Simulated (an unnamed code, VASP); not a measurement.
## NaH: VASP beside the unnamed code

One calculation is typed for both programs; each brings its own data sets and cutoff. How far apart do they land? The cell is taken from a series of VASP runs on this material, whose earlier steps may have relaxed, scaled or displaced it; both programs get it as it stands.

Main program and level: unnamed code; plane waves, with VASP 6.6.1 beside it; relaxation of cell and atoms at LDA and relaxation of cell and atoms at HSE06.

**1. Starting point**

The structure is cubic, space group Fm-3m (No. 225). The conventional cell has a = 4.683 Å, b = 4.683 Å, c = 4.683 Å, α = 90.00°, β = 90.00°, γ = 90.00°. Na has 6 H at 2.34 Å nearest. Nearest to H lie 6 Na at 2.34 Å. Farther neighbours are not listed.

**2. The unnamed code: relaxation of cell and atoms, LDA**

The unnamed code runs on its default PAW (the set named soft_2) files.

The relaxed volume is the usual yardstick between codes: its relative difference is about their pressure difference at one cell divided by the bulk modulus.

File input.yaml:

```yaml
crystal:
  lattice:
    - [0.0, 2.3414218454, 2.3414218454]
    - [2.3414218454, 0.0, 2.3414218454]
    - [2.3414218454, 2.3414218454, 0.0]
  atoms:
    - { symbol: Na, position: [0.0, 0.0, 0.0] }
    - { symbol: H, position: [0.5, 0.5, 0.5] }
hamiltonian:
  xc: lda
  pseudopotentials: { kind: paw }
kpoints:
  mp_grid: { grid: [8, 8, 8] }
scf:
  occupations: { method: gaussian, width: 0.03 }
relax:
  f_tol: 0.01
  max_steps: 60
  cell: { stress_tol: 0.05 }
output:
  forces: true
  stress: true
```

Run with:

```console
dft run input.yaml --threads 4 --pin off --max-ram 9216MiB --backend cpu --events-out ev --progress --plain --runs-dir out
```

Numbers of over 12 decimals in the logs are rounded to 6 here.

Output:

```text
Engine: dft, x86_64-unknown-linux-gnu
Pseudopotentials: kind: paw
Pseudopotential: Na, paw, valence charge 9, recommended cutoff 420 eV (normal), Na.paw
Pseudopotential: H, paw, valence charge 1, recommended cutoff 420 eV (normal), H.paw
Functional definition: SPW92
  exchange = slater_x
  correlation = pw_c
Crystal: 2 atoms, lattice volume = 25.673 Å³
Basis set: ecut = 420 eV, 531 PW (Γ)
Bands: 9, of which v1, the nominal top of the filled ones, is band 5 counted from 1 (4 counted from 0)
Symmetry: 48 space group operations
Space group: Fm-3m (ITA 225), of the structure as read, at distance tolerance 3.0e-5 Å
k-points: 29 of 512
Non-local potential: Na, projectors of the file, l = 0: 3, l = 1: 2, l = 2: 1
Non-local potential: H, projectors of the file, l = 0: 2, l = 1: 1
PAW form: soft (Blöchl's): semilocal exchange-correlation on the pseudo side does not see the compensation charge
PAW frozen core: Na, regenerated for the run's functional, and the local potential with it (the file was generated under x = pbe(κ = 0.804, μ = 0.219515), c = pbe(β = 0.066725))
PAW one-centre angular grid: Na, 110 points (default); XC on 64 Gauss nodes
PAW one-centre angular grid: H, 110 points (default); XC on 64 Gauss nodes
Initial density: superposition of atomic densities (neutral atoms: chi_scale 0, normalization atom), corrected by the library's trained network
Initial wavefunctions: pseudopotential atomic-orbital guess
Functional: x = slater, c = lda
SCF iter   1: F=—  HF=-1482.701140 eV  |F-HF|=—  |Δ(HF+E_count)|=         —  Δρ=1.26e-2  dr2=3.08e-2  ethr=1.77e-3  ⟨swp⟩=5.7  Hψ=1755  notcnv=0
preconditioner: auto → none  [insulator: Δε(μ)=3.384 eV  Ē_g=11.382 eV  σ=0.030 eV  W_gap=1.00  n_scr=8 (ndim 8)  ℏωp=10.4 eV  f_vac=0.000  D(μ)=0.00/eV (n_scr^D=0)  ε∞_Penn≈1.8]
SCF iter   2: F=—  HF=-1482.687735 eV  |F-HF|=—  |Δ(HF+E_count)|=   1.34e-2  Δρ=3.16e-3  dr2=2.28e-3  ethr=3.08e-4  ⟨swp⟩=2.0  Hψ=559  notcnv=0
SCF iter   3: F=—  HF=-1482.686871 eV  |F-HF|=—  |Δ(HF+E_count)|=   8.64e-4  Δρ=1.57e-4  dr2=2.84e-6  ethr=2.28e-5  ⟨swp⟩=2.1  Hψ=329  notcnv=0
SCF iter   4: F=—  HF=-1482.686871 eV  |F-HF|=—  |Δ(HF+E_count)|=   2.34e-7  Δρ=6.48e-5  dr2=2.86e-7  ethr=2.84e-8  ⟨swp⟩=2.1  Hψ=387  notcnv=0
iter 5 did not close the SCF: its close was put off for the readings that it lacked (scf_convergence_deferred on its scf_iter line)
SCF iter   5: F=-1482.686871 eV  HF=-1482.686871 eV  |F-HF|=7.26e-10  |Δ(HF+E_count)|=   3.15e-7  Δρ=7.67e-6  dr2=8.01e-9  ethr=2.86e-9  ⟨swp⟩=2.0  Hψ=293  notcnv=0
SCF iter   6: F=-1482.686871 eV  HF=-1482.686871 eV  |F-HF|=1.05e-11  |Δ(HF+E_count)|=   1.79e-9  Δρ=1.04e-6  dr2=8.10e-11  ethr=8.01e-11  ⟨swp⟩=1.1  Hψ=783  notcnv=0
SCF 1 converged in 6 iterations: F = -1482.686871 eV  dr2 = 8.10e-11
  greatest PAW one-centre occupation: 0.999 electrons in one spin orbital (limit 2), on the Na atom at site 0 (counted from 0), in its partial waves of l = 0
relax step   1: F+E_penalty+E_count = -1482.68687086 eV  Δ(F+E_penalty+E_count) = +0.000e0 eV  max|allowed force component| = 7.221e-31 eV/Å  Δτ_max = 0.0000 Å  P = +0.121 GPa  Ω = 25.673 Å³  (6 SCF iters, dr2 threshold 1.00e-7 eV, accepted)
[...]
relax step   2: F+E_penalty+E_count = -1482.68686997 eV  Δ(F+E_penalty+E_count) = +8.896e-7 eV  max|allowed force component| = 8.217e-31 eV/Å  Δτ_max = 0.0000 Å  P = +0.005 GPa  Ω = 25.779 Å³  energy of the carried Pulay correction = -4.258e-5 eV  (3 SCF iters, dr2 threshold 3.64e-8 eV, accepted)
[...]
relax step   3: F+E_penalty+E_count = -1482.68692130 eV  Δ(F+E_penalty+E_count) = -5.133e-5 eV  max|allowed force component| = 2.496e-31 eV/Å  Δτ_max = 0.0000 Å  P = +0.006 GPa  Ω = 25.779 Å³  stress off target by 5.93e-3 GPa  SCF on the basis re-selected at this cell (its energy is not comparable with the rows above)  (4 SCF iters)
basis re-selected at this cell: Δ(F+E_penalty+E_count) = -5.133e-5 eV, ΔP = +0.001 GPa vs the last step (what re-selecting the basis moved, of the pressure what is left beyond the Pulay correction that the steps carried, after the strain that the cell walked since its last selection, with what the two solves' SCF thresholds leave and, on support functions, any second-order correction that the steps lacked; it is no m [...]
SCF converged after 4 iterations
Free energy (F): -1482.686921 eV
Harris-Foulkes:  -1482.686921 eV  (|F-HF|=6.82e-13)
Internal energy: -1482.686921 eV  (E = F + TS)
E sigma→0 (E₀):  -1482.686921 eV
Fermi energy:    2.973355 eV
--- Per-component energies (eV) ---
  E_band       = -222.415120
  E_kinetic    = 133.917466
  E_local      = -1298.384626  (includes V_loc(G=0)·N_el)
  E_nonlocal   = 118.068160
  E_hartree    = 462.966087
  E_xc         = -47.050277
  E_vxc        = -61.261874  (∫ρ·V_xc dr)
  E_paw        = -244.994047  (= ΣΔE_a)
  E_vpaw       = -40.685362  (= ΣTr[D̂ρ^β])
  E_aug_tail   = -0.001090  (compensation charges beyond the density's cutoff)
  E_ewald      = -607.349485
  E_core_change = 0.140890  (= ΣΔE_core)
  E_smearing   = -0.000000  (= −TS)
  E_closure    = 0.000000  (closes the sum)
  Σ components = -1482.686921   (vs F -1482.686921, Δ=0.00e0)
--- Forces (eV/Å), atoms counted from 1 ---
  atom   1  Na     0.00000000     0.00000000     0.00000000
  atom   2  H      0.00000000    -0.00000000     0.00000000
  max |Σ_I F_I| component: 5.05e-31 eV/Å
--- Stress (GPa, compression-positive) ---
        0.005932       0.000000       0.000000
        0.000000       0.005932       0.000000
        0.000000       0.000000       0.005932
  P = ⅓ Tr σ = 0.0059 GPa (0.059 kbar)
--- Relaxed structure (2 steps of the walk, 2 accepted, 1 SCFs on fresh bases) ---
  F+E_penalty+E_count = -1482.68692130 eV   max|allowed force component| = 2.496e-31 eV/Å   (the final SCF, on the basis selected at the relaxed cell)
  cell:  # Å, volume = 25.7794 Å³
    - [0, 2.344665, 2.344665]
    - [2.344665, 0, 2.344665]
    - [2.344665, 2.344665, 0]
  atoms:
    - { symbol: Na, position: [0, 0, 0] }
    - { symbol: H, position: [0.5, 0.5, 0.5] }
```

Elapsed: 1.6 s, on 4 threads of Intel Xeon Platinum 8488C (Sapphire Rapids), shared host; peak memory 0.33 GiB; 2.2 s of CPU time.

**3. VASP: relaxation of cell and atoms, LDA**

The same cell, functional (in two slightly different forms), mesh and smearing now go to VASP, with its own data sets and cutoff.

Lines of VASP's logs that name or quote its potential files are left out.

File INCAR:

```
SYSTEM = NaH
PREC = Accurate
ENCUT = 450
EDIFF = 1E-06
NELM = 100
ISMEAR = 0
SIGMA = 0.03
LREAL = .FALSE.
ALGO = Normal
GGA = CA
NBANDS = 10
LORBIT = 11
LWAVE = .FALSE.
LCHARG = .FALSE.
KPAR = 4
IBRION = 2
NSW = 50
ISIF = 3
EDIFFG = -0.006
```

File POSCAR:

```
NaH
1.0
    0.0000000000      2.3414218454      2.3414218454
    2.3414218454      0.0000000000      2.3414218454
    2.3414218454      2.3414218454      0.0000000000
Na H
1 1
Direct
    0.0000000000      0.0000000000      0.0000000000
    0.5000000000      0.5000000000      0.5000000000
```

File KPOINTS:

```
Automatic mesh
0
Gamma
8 8 8
0 0 0
```

PAW data sets: Na_pv and H (LDA family, release 64).

Run with:

```console
mpirun -np 4 vasp_std
```

Output:

```text
[banner, memory and clock lines left out]
running    4 mpi-ranks, on    1 nodes
 distrk:  each k-point on    1 cores,    4 groups
 distr:  one band on    1 cores,    1 groups

 POSCAR found type information on POSCAR NaH
 POSCAR found :  2 types and       2 ions
 LDA part: xc-table for (Slater(with rela. corr.)+CA(PZ))
 , standard interpolation
 POSCAR, INCAR and KPOINTS ok, starting setup
 FFT: planning ... GRIDC
 FFT: planning ... GRID_SOFT
 FFT: planning ... GRID
 WAVECAR not read
 entering main loop
       N       E                     dE             d eps       ncg     rms          rms(c)
DAV:   1     0.281080548309E+02    0.28108E+02   -0.43903E+03   588   0.752E+02
DAV:   2    -0.503177529075E+01   -0.33140E+02   -0.32721E+02   594   0.169E+02
DAV:   3    -0.582855503473E+01   -0.79678E+00   -0.79613E+00   722   0.280E+01
DAV:   4    -0.583275462707E+01   -0.41996E-02   -0.41993E-02   638   0.200E+00
DAV:   5    -0.583279285345E+01   -0.38226E-04   -0.38226E-04   666   0.192E-01    0.309E+00
DAV:   6    -0.550323595862E+01    0.32956E+00   -0.32059E-01   656   0.340E+00    0.144E+00
DAV:   7    -0.540624213644E+01    0.96994E-01   -0.30355E-01   640   0.233E+00    0.304E-01
DAV:   8    -0.540707703528E+01   -0.83490E-03   -0.68907E-03   664   0.108E+00    0.651E-02
DAV:   9    -0.540694217371E+01    0.13486E-03   -0.90969E-04   780   0.361E-01    0.218E-02
DAV:  10    -0.540692203905E+01    0.20135E-04   -0.62719E-05   650   0.509E-02    0.303E-03
DAV:  11    -0.540692250016E+01   -0.46110E-06   -0.17595E-06   632   0.865E-03
   1 F= -.54069225E+01 E0= -.54069225E+01  d E =-.540692E+01
 curvature:   0.00 expect dE= 0.000E+00 dE for cont linesearch  0.000E+00
 trial: gam= 0.00000 g(F)=  0.113E-61 g(S)=  0.549E-04 ort = 0.000E+00 (trialstep = 0.100E+01)
 search vector abs. value=  0.549E-04
 bond charge predicted
       N       E                     dE             d eps       ncg     rms          rms(c)
DAV:   1    -0.540711159237E+01   -0.18955E-03   -0.43070E-03   638   0.116E+00    0.787E-02
DAV:   2    -0.540700475005E+01    0.10684E-03   -0.10240E-04   638   0.183E-01    0.408E-02
DAV:   3    -0.540696608485E+01    0.38665E-04   -0.48557E-05   646   0.122E-01    0.374E-03
DAV:   4    -0.540696380682E+01    0.22780E-05   -0.18540E-06   400   0.244E-02    0.691E-04
DAV:   5    -0.540696370978E+01    0.97037E-07   -0.91540E-08   308   0.468E-03
   2 F= -.54069637E+01 E0= -.54069637E+01  d E =-.412096E-04
 trial-energy change:   -0.000041  1 .order   -0.000038   -0.000055   -0.000021
 step:   1.6125(harm=  1.6125)  dis= 0.00000  next Energy=    -5.406967 (dE=-0.443E-04)
 reached required accuracy - stopping structural energy minimisation
```

Hardware: 4 MPI ranks of Intel Xeon 6975P-C (Granite Rapids), shared host.

OUTCAR, selected parts (step 3):

```text
ion  position               nearest neighbor table
   1  0.000  0.000  0.000-
   2  0.500  0.500  0.500-

  LATTYP: Found a face centered cubic cell.
 ALAT       =     4.6828436908

 Subroutine GETGRP returns: Found 48 space group operations
 (whereof 48 operations were pure point group operations)

The static configuration has the point symmetry O_h .

 Found     29 irreducible k-points:

   k-points           NKPTS =     29   k-points in BZ     NKDIM =     29   number of bands    NBANDS=     10

   dimension x,y,z NGX =    24 NGY =   24 NGZ =   24
   dimension x,y,z NGXF=    48 NGYF=   48 NGZF=   48

   ENCUT  =  450.0 eV  33.07 Ry    5.75 a.u.   5.73  5.73  5.73*2*pi/ulx,y,z

   NELECT =       8.0000    total number of electrons

 k-points in reciprocal lattice and weights: Automatic mesh
   0.00000000  0.00000000  0.00000000       0.002
   0.12500000  0.00000000  0.00000000       0.016
   0.25000000  0.00000000  0.00000000       0.016
   0.37500000  0.00000000  0.00000000       0.016
   0.50000000  0.00000000  0.00000000       0.008
   0.12500000  0.12500000  0.00000000       0.012
   0.25000000  0.12500000  0.00000000       0.047
   0.37500000  0.12500000  0.00000000       0.047
   0.50000000  0.12500000  0.00000000       0.047
[...]
-0.37500000  0.50000000  0.12500000       0.023
  -0.25000000  0.50000000  0.25000000       0.012

 average (electrostatic) potential at core
       1 -47.3477       2 -33.7632

 E-fermi :  -0.6480

 k-point     1 :       0.0000    0.0000    0.0000
  band No.  band energies     occupation
      1     -22.9105      2.00000
      2     -22.9105      2.00000
      3     -22.9105      2.00000
      4      -4.9648      2.00000
      5      10.3778      0.00000
      6      15.0034      0.00000
      7      15.0034      0.00000
      8      15.0034      0.00000
      9      16.2574      0.00000
    ...

 k-point     2 :       0.1250    0.0000    0.0000
  band No.  band energies     occupation
      1     -22.9310      2.00000
      2     -22.9129      2.00000
      3     -22.9129      2.00000
      4      -4.6686      2.00000
      5       9.2908      0.00000
      6      12.4217      0.00000
      7      14.2701      0.00000
      8      14.2701      0.00000
      9      17.1232      0.00000
    ...

 k-point     3 :       0.2500    0.0000    0.0000
  band No.  band energies     occupation
      1     -22.9793      2.00000
      2     -22.9186      2.00000
      3     -22.9186      2.00000
      4      -3.8241      2.00000
      5       6.5620      0.00000
      6      11.0671      0.00000
      7      13.4544      0.00000
      8      13.4544      0.00000
      9      17.0781      0.00000
    ...

  Total       -0.0104641     -0.0104641     -0.0104641      0.0000000      0.0000000      0.0000000
  in kB       -0.6543510     -0.6543510     -0.6543510      0.0000000      0.0000000      0.0000000
  external PRESSURE =      -0.6543510 kB  Pullay stress =       0.0000000 kB

  energy-cutoff  :      450.00
  volume of cell :       25.62
      direct lattice vectors                 reciprocal lattice vectors
     0.000000000  2.339865884  2.339865884    -0.213687461  0.213687461  0.213687461
     2.339865884 -0.000000000  2.339865884     0.213687461 -0.213687461  0.213687461
     2.339865884  2.339865884  0.000000000     0.213687461  0.213687461 -0.213687461

 POSITION                                       TOTAL-FORCE (eV/Angst)
 -----------------------------------------------------------------------------------
      0.00000      0.00000      0.00000         0.000000      0.000000      0.000000
      2.33987      2.33987      2.33987        -0.000000     -0.000000     -0.000000
 -----------------------------------------------------------------------------------
    total drift:                                0.000000     -0.000000     -0.000000

  FREE ENERGIE OF THE ION-ELECTRON SYSTEM (eV)
  ---------------------------------------------------
  free  energy   TOTEN  =        -5.4069637098 eV

  energy  without entropy=       -5.4069637098  energy(sigma->0) =       -5.40696371

 reached required accuracy - stopping structural energy minimisation

 total charge
# of ion       s       p       d       tot
------------------------------------------
    1        0.073   5.996   0.000   6.069
    2        0.503   0.001   0.000   0.504
--------------------------------------------------
tot          0.576   5.997   0.000   6.573

[... 3 further parts left out ...]
```

**4. Differences**

Known differences besides the potentials themselves: the two LDA forms differ slightly; both relaxations stop at a tolerance, which leaves soft axes loose, and VASP keeps its plane-wave basis; the data sets hold 10 valence electrons in the unnamed code (default PAW (the set named soft_2) files) and 8 in VASP; the cutoff is 420 eV in the unnamed code and 450 eV in VASP; VASP's log shows a relativistic correction to its local exchange, the unnamed code's none; the unnamed code adds a Pulay correction to the stress that steers its cell, VASP none. Total energies have different zeros and are not compared.

Compared:

| quantity | unnamed code | VASP | difference |
| --- | --- | --- | --- |
| volume (Å³) | 25.78 | 25.62 | +0.62 % |
| edge a after relaxation, in the typed setting (Å) | 3.316 | 3.309 | +0.21 % |

The walks stopped with 0.01 GPa left in the unnamed code and -0.07 GPa in VASP; each walk ends within a tolerance, so the volume difference is uncertain by about these residues over the bulk modulus, most in soft cells.

(Part 1 of 2 ends here.)

[Lines on the potential files, build, host, timing and source positions are cut from VASP's logs without a mark.]

[Logs are printed without paths, hosts, clocks, repeated set-up lines and the standing remarks that a program may print on its own settings, such as how far it seeks lower states.]

[Hosts, paths, dates, database ids (printed as entryN), source tags and the programs' standing remarks are cut or masked in the printed files.]
